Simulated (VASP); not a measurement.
# CSO (Cm) in VASP: further runs

Runs on CSO. Level: PBEsol. Tasks: single point.

All numbers are computed with VASP 6.6.1; they aren't measurements. Logs are shortened: lines on timing, memory, paths and dates and some standing lists are left out, and cuts for length are marked.

### 1 The cell of the first run

Symmetry: Cm, No. 8, monoclinic system. The conventional cell has a = 5.201 Å, b = 7.256 Å, c = 4.245 Å, α = 90.00°, β = 102.67°, γ = 90.00°. Within 1.6 Å of C (site symmetry m) lie 1 O at 1.18 Å and 1 S at 1.56 Å. Within 2.1 Å of S (site symmetry m) lie 1 C at 1.56 Å. Within 1.6 Å of O (site symmetry m) lie 1 C at 1.18 Å.

### 2 Single point, PBEsol

INCAR reads:

```
SYSTEM = CSO
PREC = Accurate
ENCUT = 600
EDIFF = 1E-6
ISMEAR = 0
SIGMA = 0.01
LREAL = .FALSE.
LASPH = .TRUE.
NELM = 120
ALGO = Normal
ISIF = 2
LWAVE = .FALSE.
LCHARG = .FALSE.
GGA = PS
NBANDS = 15
GGA_COMPAT = .FALSE.
```

KPOINTS reads:

```
Automatic mesh
0
G
  4 4 4
  0 0 0
```

POSCAR reads:

```
CSO
1.0
    2.6007200000     -3.6278600000      0.0000000000
    2.6007200000      3.6278600000      0.0000000000
   -0.9309900000      0.0000000000      4.1416200000
C S O
1 1 1
Direct
    0.5803900000      0.5803900000      0.2483500000
    0.3116800000      0.3116800000      0.9985000000
    0.7837400000      0.7837400000      0.4364300000
```

Potentials or basis: VASP PAW PBE potentials, release 64 (C, S, O).

Command:

```bash
$ cat potpaw_PBE.64/C/POTCAR potpaw_PBE.64/S/POTCAR potpaw_PBE.64/O/POTCAR > POTCAR
$ mpirun -np 1 vasp_std > vasp.out
```

OUTCAR:

```text
SYSTEM = CSO
   PREC = Accurate
   ENCUT = 600
   EDIFF = 1E-6
   ISMEAR = 0
   LREAL = .FALSE.
   LASPH = .TRUE.
   NELM = 120
   ISIF = 2
   GGA = PS

 ion  position               nearest neighbor table
   1  0.580  0.580  0.248-   3 1.18   2 1.56
   2  0.312  0.312  0.998-   1 1.56
   3  0.784  0.784  0.436-   1 1.18

  LATTYP: Found a base centered monoclinic cell.
 ALAT       =     5.2014400000
 B/A-ratio  =     1.3949444769
 C/A-ratio  =     0.8161141188
 COS(beta)  =    -0.2193161087

  Lattice vectors:

 A1 = (   2.6007200000,  -3.6278600000,   0.0000000000)
 A2 = (   2.6007200000,   3.6278600000,   0.0000000000)
 A3 = (  -0.9309900000,   0.0000000000,   4.1416200000)

Analysis of symmetry for initial positions (statically):
=====================================================================
 Subroutine PRICEL returns:
 Original cell was already a primitive cell.

 Routine SETGRP: Setting up the symmetry group for a
 base centered monoclinic supercell.

 Subroutine GETGRP returns: Found  2 space group operations
 (whereof  2 operations were pure point group operations)
 out of a pool of  4 trial point group operations.

The static configuration has the point symmetry C_1h.

Analysis of symmetry for dynamics (positions and initial velocities):
=====================================================================
 Subroutine PRICEL returns:
 Original cell was already a primitive cell.

 Routine SETGRP: Setting up the symmetry group for a
 base centered monoclinic supercell.

 Subroutine GETGRP returns: Found  2 space group operations
 (whereof  2 operations were pure point group operations)
 out of a pool of  4 trial point group operations.

The dynamic configuration has the point symmetry C_1h.

 Subroutine INISYM returns: Found  2 space group operations
 (whereof  2 operations are pure point group operations),
 and found     1 'primitive' translations

----------------------------------------------------------------------------------------

                                     Primitive cell

  volume of cell :      78.1528

  direct lattice vectors                    reciprocal lattice vectors
     2.600720000 -3.627860000  0.000000000     0.192254453 -0.137822297  0.043216657
     2.600720000  3.627860000  0.000000000     0.192254453  0.137822297  0.043216657
    -0.930990000  0.000000000  4.141620000     0.000000000  0.000000000  0.241451413

  length of vectors
[... 92 lines left out ...]
   TEBEG  =    0.0;   TEEND  =   0.0 temperature during run
   PSTRESS=    0.0 pullay stress
   NELECT =      16.0000    total number of electrons
   NUPDOWN=      -1.0000    fix difference up-down
   EMIN   =  10.00;   EMAX   =-10.00  energy-range for DOS
   EFERMI =   0.00;   METHOD = LEGACY
   ISMEAR =     0;   SIGMA  =   0.01  broadening in eV -4-tet -1-fermi 0-gaus
   EFERMI_NEDOS =   21; number of points for ismear=-14 and -15
   IALGO  =     38    algorithm
   IMIX   =      4    mixing-type and parameters
     AMIX     =   0.40;   BMIX     =  1.00
     AMIX_MAG =   1.60;   BMIX_MAG =  1.00
  volume/ion in A,a.u.               =      26.05       175.80
  Fermi-wavevector in a.u.,A,eV,Ry     =   0.964865  1.823331 12.666549  0.930965
  Thomas-Fermi vector in A             =   2.094533
   LORBIT       =      0    0 simple, 1 ext, 2 COOP (PROOUT), +10 PAW based schemes
   GGA     = PS    functional components
   LHFCALC =     F    Hartree Fock is set to
   AEXX    =    0.0000 exact exchange contribution
   IVDW    =     0    specifies the selected vdW correction
   LEPSILON=     F    determine dielectric tensor
   LRPA    =     F    only Hartree local field effects (RPA)
 non-spin polarized calculation
 Gauss-broadening in eV      SIGMA  =   0.01
  energy-cutoff  :      600.00
  volume of cell :       78.15
 maximum number of plane-waves:      2631
   NGX = 17   NGY = 17   NGZ = 17

 number of electron      16.0000001 magnetization

 Free energy of the ion-electron system (eV)
  ---------------------------------------------------
  ext. energy  EPLUGINS =         0.00000000
  ---------------------------------------------------
  free energy    TOTEN  =       -20.59044176 eV

  energy without entropy =      -20.59044176  energy(sigma->0) =      -20.59044176

 E-fermi :  -2.6695     XC(G=0):  -6.6650

 val. band max:       -2.7960905957   @ k =   0.5000   0.0000   0.0000
 cond. band min:       2.1338521943   @ k =   0.5000   0.5000   0.0000
 fundamental gap:      4.9299427900
 Fermi energy:        -2.6695278317

 k-point     1 :       0.0000    0.0000    0.0000
  band No.  band energies     occupation
      1     -23.9001      2.00000
      2     -16.0637      2.00000
      3      -9.1944      2.00000
      4      -6.9689      2.00000
      5      -6.9016      2.00000
      6      -6.7493      2.00000
      7      -2.9724      2.00000
      8      -2.8601      2.00000
      9       2.1594      0.00000
     10       2.1748      0.00000
     11       2.7977      0.00000
     12       5.6949      0.00000
     13       8.4321      0.00000
     14       9.0964      0.00000
[... 401 lines left out ...]
      2     -16.0038      2.00000
      3      -8.7802      2.00000
      4      -7.4105      2.00000
      5      -7.2124      2.00000
      6      -7.1351      2.00000
      7      -3.3231      2.00000
      8      -3.2487      2.00000
      9       2.8027      0.00000
     10       2.9617      0.00000
     11       5.0020      0.00000
     12       6.2926      0.00000
     13       7.3322      0.00000
     14       8.7709      0.00000
     15       9.2068      0.00000

------------------------ aborting loop because EDIFF is reached ----------------------------------------

  FORCE on cell =-STRESS in cart. coord.  units (eV):
  Direction    XX          YY          ZZ          XY          YZ          ZX
  --------------------------------------------------------------------------------------
  -------------------------------------------------------------------------------------
  Total       -0.2918783     -0.1255662     -0.3097074      0.0000000      0.0000000     -0.2868252
  in kB       -5.9836756     -2.5741796     -6.3491831      0.0000000      0.0000000     -5.8800838
  external PRESSURE =      -4.9690127 kB  Pullay stress =       0.0000000 kB

 VOLUME and BASIS-vectors are now :
 -----------------------------------------------------------------------------
  energy-cutoff  :      600.00
  volume of cell :       78.15
      direct lattice vectors                 reciprocal lattice vectors
     2.600720000 -3.627860000  0.000000000     0.192254453 -0.137822297  0.043216657
     2.600720000  3.627860000  0.000000000     0.192254453  0.137822297  0.043216657
    -0.930990000  0.000000000  4.141620000     0.000000000  0.000000000  0.241451413

 POSITION                                       TOTAL-FORCE (eV/Angst)
 -----------------------------------------------------------------------------------
      2.78765      0.00000      1.02857         0.111278      0.000000      0.087672
      0.69159      0.00000      4.13541         0.102880      0.000000      0.087142
      3.67026      0.00000      1.80753        -0.214159      0.000000     -0.174815
 -----------------------------------------------------------------------------------
    total drift:                               -0.000158      0.000000     -0.000034

  FREE ENERGIE OF THE ION-ELECTRON SYSTEM (eV)
  ---------------------------------------------------
  free  energy   TOTEN  =       -20.5904417581 eV

  energy  without entropy=      -20.5904417581  energy(sigma->0) =      -20.59044176
```

Run time: 13 s. Hardware: 1 thread of Intel Xeon 8481C, shared host; peak memory 0.21 GiB.

What came out:

```yaml
Free_energy: -20.5904 eV
Pressure: -0.5 GPa
Largest_force: 0.276 eV/Å
Band_gap_on_the_k_mesh: 4.93 eV (least direct gap 5.02 eV)
```

Forces in eV/Å, atoms in the order of the input:
```
C    0.111  0.000  0.088
S    0.103  0.000  0.087
O   -0.214  0.000 -0.175
```

Stress tensor (GPa, compression positive):
```
-0.60  0.00 -0.59
 0.00 -0.26  0.00
-0.59  0.00 -0.63
```

Caveat: this functional lacks dispersion, which holds the molecules together, so the pressure and a relaxed volume are unreliable; the PAW data sets were made with another functional, which shifts forces and pressure a little.

[end of part 1 of 2]
